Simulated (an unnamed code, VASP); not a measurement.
# Hf2SiSe2 in two plane-wave programs

Wanted: the spread between two codes on one cell, functional and k mesh. The structure shown is the end of the VASP relaxation below.

Method: plane waves, with VASP 6.6.1 beside it; single point at PBE, in the unnamed code.

### Step 1. Set-up

The cell holds 10 atoms: 4 Hf, 4 Se and 2 Si. Its edges and angles: a = 3.630 Å, b = 3.630 Å, c = 27.330 Å, α = 90.0°, β = 90.0°, γ = 90.0°. It derives from HfSiSe. The (0 0 1) slab of HfSiSe, cut from the database cell (so at first; earlier steps may have moved the atoms). Vacuum lies along c.

### Step 2. VASP: relaxation, PBE

This run makes the geometry at which the two programs are then compared.

Lines of VASP's logs that name or quote its potential files are left out.

Input file INCAR:

```
SYSTEM = Hf2SiSe2
PREC = Normal
ENCUT = 300
EDIFF = 1E-05
NELM = 120
ISMEAR = 0
SIGMA = 0.05
LREAL = .FALSE.
ALGO = Fast
GGA = PE
NBANDS = 34
LORBIT = 11
LWAVE = .FALSE.
LCHARG = .FALSE.
KPAR = 2
IBRION = 1
NSW = 40
ISIF = 2
EDIFFG = -0.03
POTIM = 0.3
MAXMIX = 40
IDIPOL = 3
LDIPOL = .TRUE.
DIPOL = 0.5 0.5 0.5
```

Input file POSCAR:

```
Hf2SiSe2
1.0
    3.6300000000      0.0000000000      0.0000000000
    0.0000000000      3.6300000000      0.0000000000
    0.0000000000      0.0000000000     27.3302400000
Hf Se Si
4 4 2
Selective dynamics
Direct
    0.0000000000      0.5000000000      0.2744213000  F F F
    0.5000000000      0.0000000000      0.4211540000  F F F
    0.0000000000      0.5000000000      0.5720283109  T T T
    0.5000000000      0.0000000000      0.7093515413  T T T
    0.5000000000      0.0000000000      0.3127788100  F F F
    0.0000000000      0.5000000000      0.3827964900  F F F
    0.5000000000      0.0000000000      0.6146407591  T T T
    0.0000000000      0.5000000000      0.7411538578  T T T
    0.0000000000      0.0000000000      0.4975907005  T T T
    0.5000000000      0.5000000000      0.4975907005  T T T
```

Input file KPOINTS:

```
Automatic mesh
0
Gamma
4 4 1
0 0 0
```

PAW data sets: Hf, Se and Si (PBE family, release 64).

The run is started by

```
$ mpirun -np 2 vasp_std
```

Numbers of over 12 decimals in the logs are rounded to 6 here.

Log:

```text
[banner, memory and clock lines left out]
running    2 mpi-ranks, on    1 nodes
 distrk:  each k-point on    1 cores,    2 groups
 distr:  one band on    1 cores,    1 groups

 POSCAR found type information on POSCAR HfSeSi
 POSCAR found :  3 types and      10 ions
 LDA part: xc-table for (Slater+PW92), standard interpolation
 POSCAR, INCAR and KPOINTS ok, starting setup
 FFT: planning ... GRIDC
 FFT: planning ... GRID_SOFT
 FFT: planning ... GRID
 WAVECAR not read
 entering main loop
       N       E                     dE             d eps       ncg     rms          rms(c)
DAV:   1     0.187065776275E+03    0.18707E+03   -0.13158E+04   408   0.727E+02
DAV:   2    -0.531718144898E+02   -0.24024E+03   -0.22887E+03   570   0.166E+02
DAV:   3    -0.771307363623E+02   -0.23959E+02   -0.23176E+02   512   0.567E+01
DAV:   4    -0.781705693531E+02   -0.10398E+01   -0.10289E+01   600   0.118E+01
DAV:   5    -0.782012329528E+02   -0.30664E-01   -0.30626E-01   648   0.195E+00    0.237E+01
RMM:   6    -0.106777645485E+03   -0.28576E+02   -0.68249E+01   515   0.204E+01    0.149E+01
RMM:   7    -0.125165663543E+03   -0.18388E+02   -0.70433E+01   503   0.175E+01    0.173E+01
RMM:   8    -0.791884336104E+02    0.45977E+02   -0.15798E+01   414   0.992E+00    0.952E+00
RMM:   9    -0.821703092238E+02   -0.29819E+01   -0.84357E+00   425   0.705E+00    0.756E+00
RMM:  10    -0.755010514618E+02    0.66693E+01   -0.25575E+00   462   0.420E+00    0.532E+00
RMM:  11    -0.719785312428E+02    0.35225E+01   -0.14988E+00   426   0.288E+00    0.240E+00
RMM:  12    -0.718094796866E+02    0.16905E+00   -0.80314E-01   490   0.200E+00    0.193E+00
RMM:  13    -0.722194478922E+02   -0.40997E+00   -0.68868E-01   495   0.146E+00    0.358E+00
RMM:  14    -0.717288648514E+02    0.49058E+00   -0.89533E-02   426   0.772E-01    0.102E+00
[...]
RMM:  19    -0.716679605897E+02    0.74344E-02   -0.20461E-03   445   0.108E-01    0.376E-01
RMM:  20    -0.716635875368E+02    0.43731E-02   -0.22777E-03   435   0.113E-01    0.136E-01
RMM:  21    -0.716655212359E+02   -0.19337E-02   -0.71408E-04   421   0.700E-02    0.279E-01
RMM:  22    -0.716639105018E+02    0.16107E-02   -0.21730E-04   413   0.369E-02    0.156E-01
RMM:  23    -0.716633760242E+02    0.53448E-03   -0.32884E-04   402   0.376E-02    0.933E-02
RMM:  24    -0.716632666703E+02    0.10935E-03   -0.10164E-04   381   0.244E-02    0.675E-02
RMM:  25    -0.716631852818E+02    0.81389E-04   -0.53587E-05   350   0.188E-02    0.300E-02
RMM:  26    -0.716631948389E+02   -0.95571E-05   -0.49692E-05   332   0.175E-02
   1 F= -.71663195E+02 E0= -.71651223E+02  d E =-.716632E+02
[... from here on, the cycles between the ionic steps are left out ...]
   2 F= -.71664205E+02 E0= -.71652799E+02  d E =-.101030E-02
   3 F= -.71664869E+02 E0= -.71653436E+02  d E =-.664141E-03
   4 F= -.71664984E+02 E0= -.71653433E+02  d E =-.114660E-03
   5 F= -.71665186E+02 E0= -.71653667E+02  d E =-.202377E-03
   6 F= -.71665967E+02 E0= -.71654366E+02  d E =-.781024E-03
   7 F= -.71666477E+02 E0= -.71654881E+02  d E =-.509366E-03
   8 F= -.71666655E+02 E0= -.71655058E+02  d E =-.178528E-03
 BRION: g(F)=  0.768E-04 g(S)=  0.000E+00
 BRIONS problems: POTIM should be increased
 retain N=  1 mean eig=16.01
 eig:  16.007
 bond charge predicted
       N       E                     dE             d eps       ncg     rms          rms(c)
DAV:   1    -0.716657477664E+02    0.90264E-03   -0.62158E-01   412   0.238E+00    0.261E-01
RMM:   2    -0.716673915282E+02   -0.16438E-02   -0.18201E-02   412   0.427E-01    0.140E-01
RMM:   3    -0.716677394469E+02   -0.34792E-03   -0.23729E-03   434   0.164E-01    0.934E-02
RMM:   4    -0.716677631288E+02   -0.23682E-04   -0.57556E-04   419   0.724E-02    0.672E-02
RMM:   5    -0.716677608639E+02    0.22649E-05   -0.97220E-05   357   0.293E-02
   9 F= -.71667761E+02 E0= -.71656097E+02  d E =-.110563E-02
 BRION: g(F)=  0.444E-04 g(S)=  0.000E+00
 BRIONS problems: POTIM should be increased
 retain N=  1 mean eig=37.61
 eig:  37.609
 reached required accuracy - stopping structural energy minimisation
```

OUTCAR, selected parts (step 2):

```text
ion  position               nearest neighbor table
   1  0.000  0.500  0.274-   5 2.77   5 2.77   5 2.77   5 2.77   6 2.96
   2  0.500  0.000  0.421-   9 2.77  10 2.77  10 2.77   9 2.77   6 2.77   6 2.77   6 2.77   6 2.77
                             5 2.96
   3  0.000  0.500  0.572-   9 2.73  10 2.73   9 2.73  10 2.73   7 2.82   7 2.82   7 2.82   7 2.82

  LATTYP: Found a simple tetragonal cell.
 ALAT       =     3.6300000000
 C/A-ratio  =     7.5289917355

 Subroutine GETGRP returns: Found  8 space group operations
 (whereof  4 operations were pure point group operations)

The static configuration has the point symmetry C_2v.
 The point group associated with its full space group is C_4v.

 Found      6 irreducible k-points:

   k-points           NKPTS =      6   k-points in BZ     NKDIM =      6   number of bands    NBANDS=     34

   dimension x,y,z NGX =    16 NGY =   16 NGZ =  120
   dimension x,y,z NGXF=    32 NGYF=   32 NGZF=  240

   ENCUT  =  300.0 eV  22.05 Ry    4.70 a.u.   5.13  5.13 38.60*2*pi/ulx,y,z

   NELECT =      48.0000    total number of electrons

 k-points in reciprocal lattice and weights: Automatic mesh
   0.00000000  0.00000000  0.00000000       0.062
   0.25000000  0.00000000  0.00000000       0.250
   0.50000000  0.00000000  0.00000000       0.125
   0.25000000  0.25000000  0.00000000       0.250
   0.50000000  0.25000000  0.00000000       0.250
   0.50000000  0.50000000  0.00000000       0.062

 dipolmoment           0.000000      0.000000     -0.034511 electrons x Angstroem

 average (electrostatic) potential at core
       1 -40.8215       2 -39.8963       3 -40.0064       4 -40.6841       5 -57.3115
       6 -57.1748       7 -57.5194       8 -57.2948       9 -87.2762      10 -87.2762

 E-fermi :   1.9566

 k-point     1 :       0.0000    0.0000    0.0000
  band No.  band energies     occupation
    ...
     21       0.1647      2.00000
     22       0.3208      2.00000
     23       0.3208      2.00000
     24       0.3984      2.00000
     25       1.8337      1.99949
     26       1.9978      0.24416
     27       2.6893      0.00000
     28       3.2623      0.00000
     29       3.3887      0.00000
     30       3.5059      0.00000
    ...

 k-point     2 :       0.2500    0.0000    0.0000
  band No.  band energies     occupation
    ...
     21       0.3595      2.00000
     22       0.7240      2.00000
     23       1.6307      2.00000
     24       1.8891      1.94384
     25       1.9369      1.42287
     26       2.3293      0.00000
     27       2.7955      0.00000
     28       2.9002      0.00000
     29       2.9636      0.00000
     30       3.0459      0.00000
    ...

 k-point     3 :       0.5000    0.0000    0.0000
  band No.  band energies     occupation
    ...
     21       1.0133      2.00000
     22       1.2761      2.00000
     23       1.3692      2.00000
     24       1.6136      2.00000
     25       1.9800      0.50729
     26       2.6741      0.00000
     27       2.8185      0.00000
     28       2.8546      0.00000
     29       3.0684      0.00000
     30       3.2180      0.00000
    ...

  Total       -5.3815917     -5.3815917      0.2861391      0.0000000      0.0000000      0.0000000
  in kB      -23.9422316    -23.9422316      1.2730081      0.0000000      0.0000000      0.0000000
  external PRESSURE =     -15.5371517 kB  Pullay stress =       0.0000000 kB

  energy-cutoff  :      300.00
  volume of cell :      360.13
      direct lattice vectors                 reciprocal lattice vectors
     3.630000000  0.000000000  0.000000000     0.275482094  0.000000000  0.000000000
     0.000000000  3.630000000  0.000000000     0.000000000  0.275482094  0.000000000
     0.000000000  0.000000000 27.330240000     0.000000000  0.000000000  0.036589507

 POSITION                                       TOTAL-FORCE (eV/Angst)
 -----------------------------------------------------------------------------------
      0.00000      1.81500      7.50000         0.000000      0.000000      0.610722
      1.81500      0.00000     11.51024         0.000000      0.000000      0.204669
      0.00000      1.81500     15.65215         0.000000      0.000000     -0.000377
      1.81500      0.00000     19.41653         0.000000      0.000000      0.029467
      1.81500      0.00000      8.54832         0.000000      0.000000     -0.788212
      0.00000      1.81500     10.46192         0.000000      0.000000     -0.089726
      1.81500      0.00000     16.80959         0.000000      0.000000      0.023853
      0.00000      1.81500     20.30490         0.000000      0.000000      0.009773
      0.00000      0.00000     13.60797         0.000000      0.000000     -0.000084
      1.81500      1.81500     13.60797         0.000000      0.000000     -0.000084
 -----------------------------------------------------------------------------------
    total drift:                                0.000000      0.000000     -0.016163

  FREE ENERGIE OF THE ION-ELECTRON SYSTEM (eV)
  ---------------------------------------------------
  free  energy   TOTEN  =       -71.6677608639 eV

  energy  without entropy=      -71.6444332193  energy(sigma->0) =      -71.65609704

 reached required accuracy - stopping structural energy minimisation

 vacuum level on the upper side and lower side of the slab         5.635         5.872

 total charge
# of ion       s       p       d       tot
------------------------------------------
    1        0.458   0.345   1.877   2.680
    2        0.440   0.524   2.161   3.125
    3        0.432   0.483   2.171   3.085
    4        0.444   0.422   2.024   2.890
    5        1.452   2.373   0.063   3.889
    6        1.451   2.407   0.050   3.908
    7        1.434   2.439   0.052   3.924
    8        1.438   2.428   0.043   3.909
    9        0.751   0.920   0.000   1.670
   10        0.751   0.920   0.000   1.670
--------------------------------------------------
tot          9.051  13.259   8.442  30.751

[... 3 further parts left out ...]
```

CONTCAR:

```
Hf2SiSe2
   1.00000000000000
     3.6299999999999999    0.0000000000000000    0.0000000000000000
     0.0000000000000000    3.6299999999999999    0.0000000000000000
     0.0000000000000000    0.0000000000000000   27.3302399999999999
  Hf              Se              Si
     4     4     2
Selective dynamics
Direct
     0.0000000000000000    0.5000000000000000    0.2744213000000002   F   F   F
     0.5000000000000000    0.0000000000000000    0.4211540000000014   F   F   F
     0.0000000000000000    0.5000000000000000    0.5727044058603463   T   T   T
     0.5000000000000000    0.0000000000000000    0.7104413025897981   T   T   T
     0.5000000000000000    0.0000000000000000    0.3127788099999975   F   F   F
     0.0000000000000000    0.5000000000000000    0.3827964899999969   F   F   F
     0.5000000000000000    0.0000000000000000    0.6150547035425182   T   T   T
     0.0000000000000000    0.5000000000000000    0.7429464182542549   T   T   T
     0.0000000000000000    0.0000000000000000    0.4979090690178991   T   T   T
     0.5000000000000000    0.5000000000000000    0.4979090690178991   T   T   T
```

The data set Hf keeps the semicore shell frozen, which is cheaper and a little less accurate. The run keeps the 8 symmetry operations of its start, so it cannot find a distortion of lower symmetry.

(Continued in part 2 of 2.)

[Lines on the potential files, build, host, timing and source positions are cut from VASP's logs without a mark.]

[Logs are printed without paths, hosts, clocks, repeated set-up lines and the standing remarks that a program may print on its own settings, such as how far it seeks lower states.]

[Hosts, paths, dates, database ids (printed as entryN), source tags and the programs' standing remarks are cut or masked in the printed files.]
